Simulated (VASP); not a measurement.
BaSnO$_{3}$ (cubic perovskite): the lattice constant a from VASP (plane waves, PAW) at several levels of theory. Static lattice. The measured value holds thermal and zero-point effects that the static calculation lacks.

```json
[
 {"level": "LDA", "lattice constant a (Å)": "4.099", "error against measurement": "-0.4 %"},
 {"level": "PBE", "lattice constant a (Å)": "4.190", "error against measurement": "+1.8 %"},
 {"level": "PBEsol", "lattice constant a (Å)": "4.137", "error against measurement": "+0.5 %"},
 {"level": "SCAN", "lattice constant a (Å)": "4.141", "error against measurement": "+0.6 %"},
 {"level": "r2SCAN", "lattice constant a (Å)": "4.146", "error against measurement": "+0.7 %"}
]
```

Measured: 4.116 Å (as given by Woong-Jhae Lee et al., Annual Review of Materials Research (2017), arXiv:1707.09778).

The cell of the LDA run:

Space group Pm-3m (No. 221); a = b = c = 4.0995 Å, α = β = γ = 90.00°

| atom | site | symmetry | x | y | z |
|---|---|---|---|---|---|
| Ba | 1a | m-3m | 0.0000 | 0.0000 | 0.0000 |
| Sn | 1b | m-3m | 0.5000 | 0.5000 | 0.5000 |
| O | 3c | 4/mm.m | 0.0000 | 0.5000 | 0.5000 |

Only levels that ran to the end are used. Left out are those held back, those with too coarse a band path, GW runs whose mesh misses a band edge, hybrids' fits of cells that aren't cubic and levels without matching references; a question may draw on a part of the rest.

The compound is BaSnO3 in the cubic perovskite structure.
